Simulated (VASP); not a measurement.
# CoTePb2O6 (I4/mmm) in VASP: settings compared, part 2 of 2

VASP 6.6.1.

### Step 4. Single point, PBEsol

Input file INCAR:

```
SYSTEM = CoTePb2O6
  PREC = Accurate
  ENCUT = 520
  EDIFF = 1E-6
  ISMEAR = -1
  SIGMA = 0.1
  LREAL = .False.
  LASPH = .True.
  NELM = 60
  ALGO = Normal
  ISIF = 2
  LWAVE = .False.
  LCHARG = .False.
  GGA = PS
  NELECT = 78.0
  NBANDS = 50
```

Input file KPOINTS:

```
Automatic mesh
0
Gamma
  6 6 6
  0 0 0
```

Input file POSCAR:

```
CoTePb2O6
1.0
   -2.8154820000      2.8154820000      3.9804970000
    2.8154820000     -2.8154820000      3.9804970000
    2.8154820000      2.8154820000     -3.9804970000
Pb Co Te O
2 1 1 6
Direct
    0.2500000000      0.7500000000      0.5000000000
    0.7500000000      0.2500000000      0.5000000000
    0.0000000000      0.0000000000      0.0000000000
    0.5000000000      0.5000000000      0.0000000000
    0.2614500000      0.2614500000      0.5229000000
    0.2614500000      0.7385500000      0.0000000000
    0.7385500000      0.7385500000      0.4771000000
    0.7385500000      0.2614500000      0.0000000000
    0.2596000000      0.2596000000      0.0000000000
    0.7404000000      0.7404000000      0.0000000000
```

Potentials or basis: VASP PAW PBE potentials, release 64 (Pb_d, Co, Te, O).

Launch:

```sh
> cat potpaw_PBE.64/Pb_d/POTCAR potpaw_PBE.64/Co/POTCAR potpaw_PBE.64/Te/POTCAR potpaw_PBE.64/O/POTCAR > POTCAR
> mpirun -np 1 vasp_std > vasp.out
```

OUTCAR:

```text
SYSTEM = CoTePb2O6
   PREC = Accurate
   ENCUT = 520
   EDIFF = 1E-6
   ISMEAR = -1
   LREAL = .False.
   LASPH = .True.
   NELM = 60
   ISIF = 2
   GGA = PS
   NELECT = 78.0

 ion  position               nearest neighbor table
   1  0.250  0.750  0.500-   9 2.82  10 2.82   9 2.82  10 2.82   6 2.82   7 2.82   8 2.82   5 2.82
                             8 2.82   6 2.82   7 2.82   5 2.82   4 3.45   3 3.45   4 3.45   3 3.45
   2  0.750  0.250  0.500-   9 2.82  10 2.82   9 2.82  10 2.82   8 2.82   7 2.82   6 2.82   5 2.82
                             7 2.82   8 2.82   6 2.82   5 2.82   4 3.45   3 3.45   4 3.45   3 3.45
   3  0.000  0.000  0.000-   9 2.07  10 2.07   8 2.08   5 2.08   6 2.08   7 2.08   2 3.45   1 3.45
                             2 3.45   1 3.45   2 3.45   1 3.45   2 3.45   1 3.45
   4  0.500  0.500  0.000-   5 1.90   6 1.90   7 1.90   8 1.90   9 1.91  10 1.91   1 3.45   2 3.45
                             1 3.45   2 3.45   1 3.45   2 3.45   1 3.45   2 3.45
   5  0.261  0.261  0.523-   4 1.90   3 2.08   1 2.82   2 2.82   1 2.82   2 2.82
   6  0.261  0.739  0.000-   4 1.90   3 2.08   2 2.82   1 2.82   1 2.82   2 2.82
   7  0.739  0.739  0.477-   4 1.90   3 2.08   1 2.82   2 2.82   2 2.82   1 2.82
   8  0.739  0.261  0.000-   4 1.90   3 2.08   1 2.82   2 2.82   2 2.82   1 2.82
[... 1482 lines left out ...]
 [... further k-points ...]

------------------------ aborting loop because EDIFF is reached ----------------------------------------

  FORCE on cell =-STRESS in cart. coord.  units (eV):
  Direction    XX          YY          ZZ          XY          YZ          ZX
  --------------------------------------------------------------------------------------
  -------------------------------------------------------------------------------------
  Total      -13.7846385    -13.7846385    -14.6760307      0.0000000      0.0000000      0.0000000
  in kB     -174.9859430   -174.9859430   -186.3015174      0.0000000      0.0000000      0.0000000
  external PRESSURE =    -178.7578012 kB  Pullay stress =       0.0000000 kB

 VOLUME and BASIS-vectors are now :
 -----------------------------------------------------------------------------
  energy-cutoff  :      520.00
  volume of cell :      126.21
      direct lattice vectors                 reciprocal lattice vectors
    -2.815482000  2.815482000  3.980497000     0.000000000  0.177589486  0.125612455
     2.815482000 -2.815482000  3.980497000     0.177589486  0.000000000  0.125612455
     2.815482000  2.815482000 -3.980497000     0.177589486  0.177589486  0.000000000

 POSITION                                       TOTAL-FORCE (eV/Angst)
 -----------------------------------------------------------------------------------
      2.81548     -0.00000      1.99025        -0.000000     -0.000000     -0.000000
     -0.00000      2.81548      1.99025        -0.000000     -0.000000     -0.000000
      0.00000      0.00000      0.00000        -0.000000     -0.000000     -0.000000
      0.00000      0.00000      3.98050        -0.000000     -0.000000     -0.000000
      1.47222      1.47222      0.00000        -1.652142     -1.652142     -0.000000
      1.34327     -1.34327      3.98050         1.652142     -1.652142     -0.000000
      1.34327      1.34327      3.98050         1.652142      1.652142      0.000000
     -1.34327      1.34327      3.98050        -1.652142      1.652142     -0.000000
      0.00000      0.00000      2.06667         0.000000      0.000000     -2.119036
      0.00000      0.00000      5.89432        -0.000000     -0.000000      2.119036
 -----------------------------------------------------------------------------------
    total drift:                                0.000000     -0.000000     -0.000000

  FREE ENERGIE OF THE ION-ELECTRON SYSTEM (eV)
  ---------------------------------------------------
  free  energy   TOTEN  =       -66.7535260295 eV

  energy  without entropy=      -66.4870362470  energy(sigma->0) =      -66.62028114
```

OSZICAR:

```text
N       E                     dE             d eps       ncg     rms          rms(c)
DAV:   1     0.102667532201E+04    0.10267E+04   -0.36258E+04  3000   0.183E+03
DAV:   2     0.981519605316E+02   -0.92852E+03   -0.86629E+03  3246   0.510E+02
DAV:   3    -0.687548903616E+02   -0.16691E+03   -0.15756E+03  3784   0.230E+02
DAV:   4    -0.803598346524E+02   -0.11605E+02   -0.11236E+02  3880   0.619E+01
DAV:   5    -0.808215443418E+02   -0.46171E+00   -0.45596E+00  4334   0.125E+01    0.635E+01
DAV:   6    -0.108311004752E+03   -0.27489E+02   -0.33231E+02  3726   0.970E+01    0.776E+01
DAV:   7    -0.669583795762E+02    0.41353E+02   -0.59232E+01  3672   0.957E+01    0.115E+01
DAV:   8    -0.672521078370E+02   -0.29373E+00   -0.11281E+01  4030   0.330E+01    0.774E+00
DAV:   9    -0.669181911074E+02    0.33392E+00   -0.35383E+00  3792   0.161E+01    0.535E+00
DAV:  10    -0.667674077480E+02    0.15078E+00   -0.89787E-01  3910   0.997E+00    0.207E+00
DAV:  11    -0.667565322060E+02    0.10876E-01   -0.18166E-01  3894   0.381E+00    0.744E-01
DAV:  12    -0.667536140320E+02    0.29182E-02   -0.33151E-02  3752   0.180E+00    0.376E-01
DAV:  13    -0.667535788150E+02    0.35217E-04   -0.41608E-03  4452   0.419E-01    0.125E-01
DAV:  14    -0.667535700409E+02    0.87741E-05   -0.59039E-04  3840   0.220E-01    0.860E-02
DAV:  15    -0.667535292423E+02    0.40799E-04   -0.17341E-04  4320   0.117E-01    0.305E-02
DAV:  16    -0.667535264426E+02    0.27997E-05   -0.16753E-05  3376   0.257E-02    0.190E-02
DAV:  17    -0.667535260295E+02    0.41312E-06   -0.23898E-06  2520   0.961E-03
   1 F= -.66753526E+02 E0= -.66620281E+02  d E =-.266490E+00
```

Wall time 3.4 min (1 thread of AMD EPYC 7R13 (Zen 3), shared host); peak memory 0.34 GiB.

What came out:

| Quantity | Value |
| --- | --- |
| Free energy | -66.7535 eV |
| Largest force | 2.336 eV/Å |

Forces on the atoms (eV/Å):
```
Pb   0.000  0.000  0.000
Pb   0.000  0.000  0.000
Co   0.000  0.000  0.000
Te   0.000  0.000  0.000
O   -1.652 -1.652  0.000
O    1.652 -1.652  0.000
O    1.652  1.652  0.000
O   -1.652  1.652  0.000
O    0.000  0.000 -2.119
O    0.000  0.000  2.119
```

Levels at points of the mesh, in eV from the Fermi level:
| k point | band 36 | band 37 | band 38 | band 39 | band 40 | band 41 | band 42 | band 43 |
| --- | --- | --- | --- | --- | --- | --- | --- | --- |
| (0.00, 0.00, 0.00) | -0.70 | -0.53 | -0.53 | -0.53 | 1.02 | 1.06 | 2.06 | 6.52 |
| (0.50, 0.00, 0.00) | -0.92 | -0.42 | -0.41 | -0.23 | 0.34 | 0.37 | 3.64 | 4.12 |
| (0.50, 0.50, 0.00) | -0.49 | -0.36 | -0.31 | 0.01 | 0.02 | 1.05 | 3.04 | 5.07 |
| (0.50, 0.50, 0.50) | -0.50 | -0.38 | -0.34 | 0.02 | 0.02 | 1.02 | 3.05 | 5.09 |

Caveat: the cell carries a net charge on a neutralising background, which shifts energy and pressure; the cell is charged against a uniform background, so pressure and absolute levels hang on convention; the PAW data sets were made with another functional, which shifts forces and pressure a little; spin-orbit coupling is left out, which moves the levels of the heavy elements; the run has no spin polarisation; semilocal functionals often make such compounds metallic where correlation or magnetic order opens a gap, which also shifts bond lengths. Spin polarisation is off, so any magnetic state and its effect on volume and gap are missing.
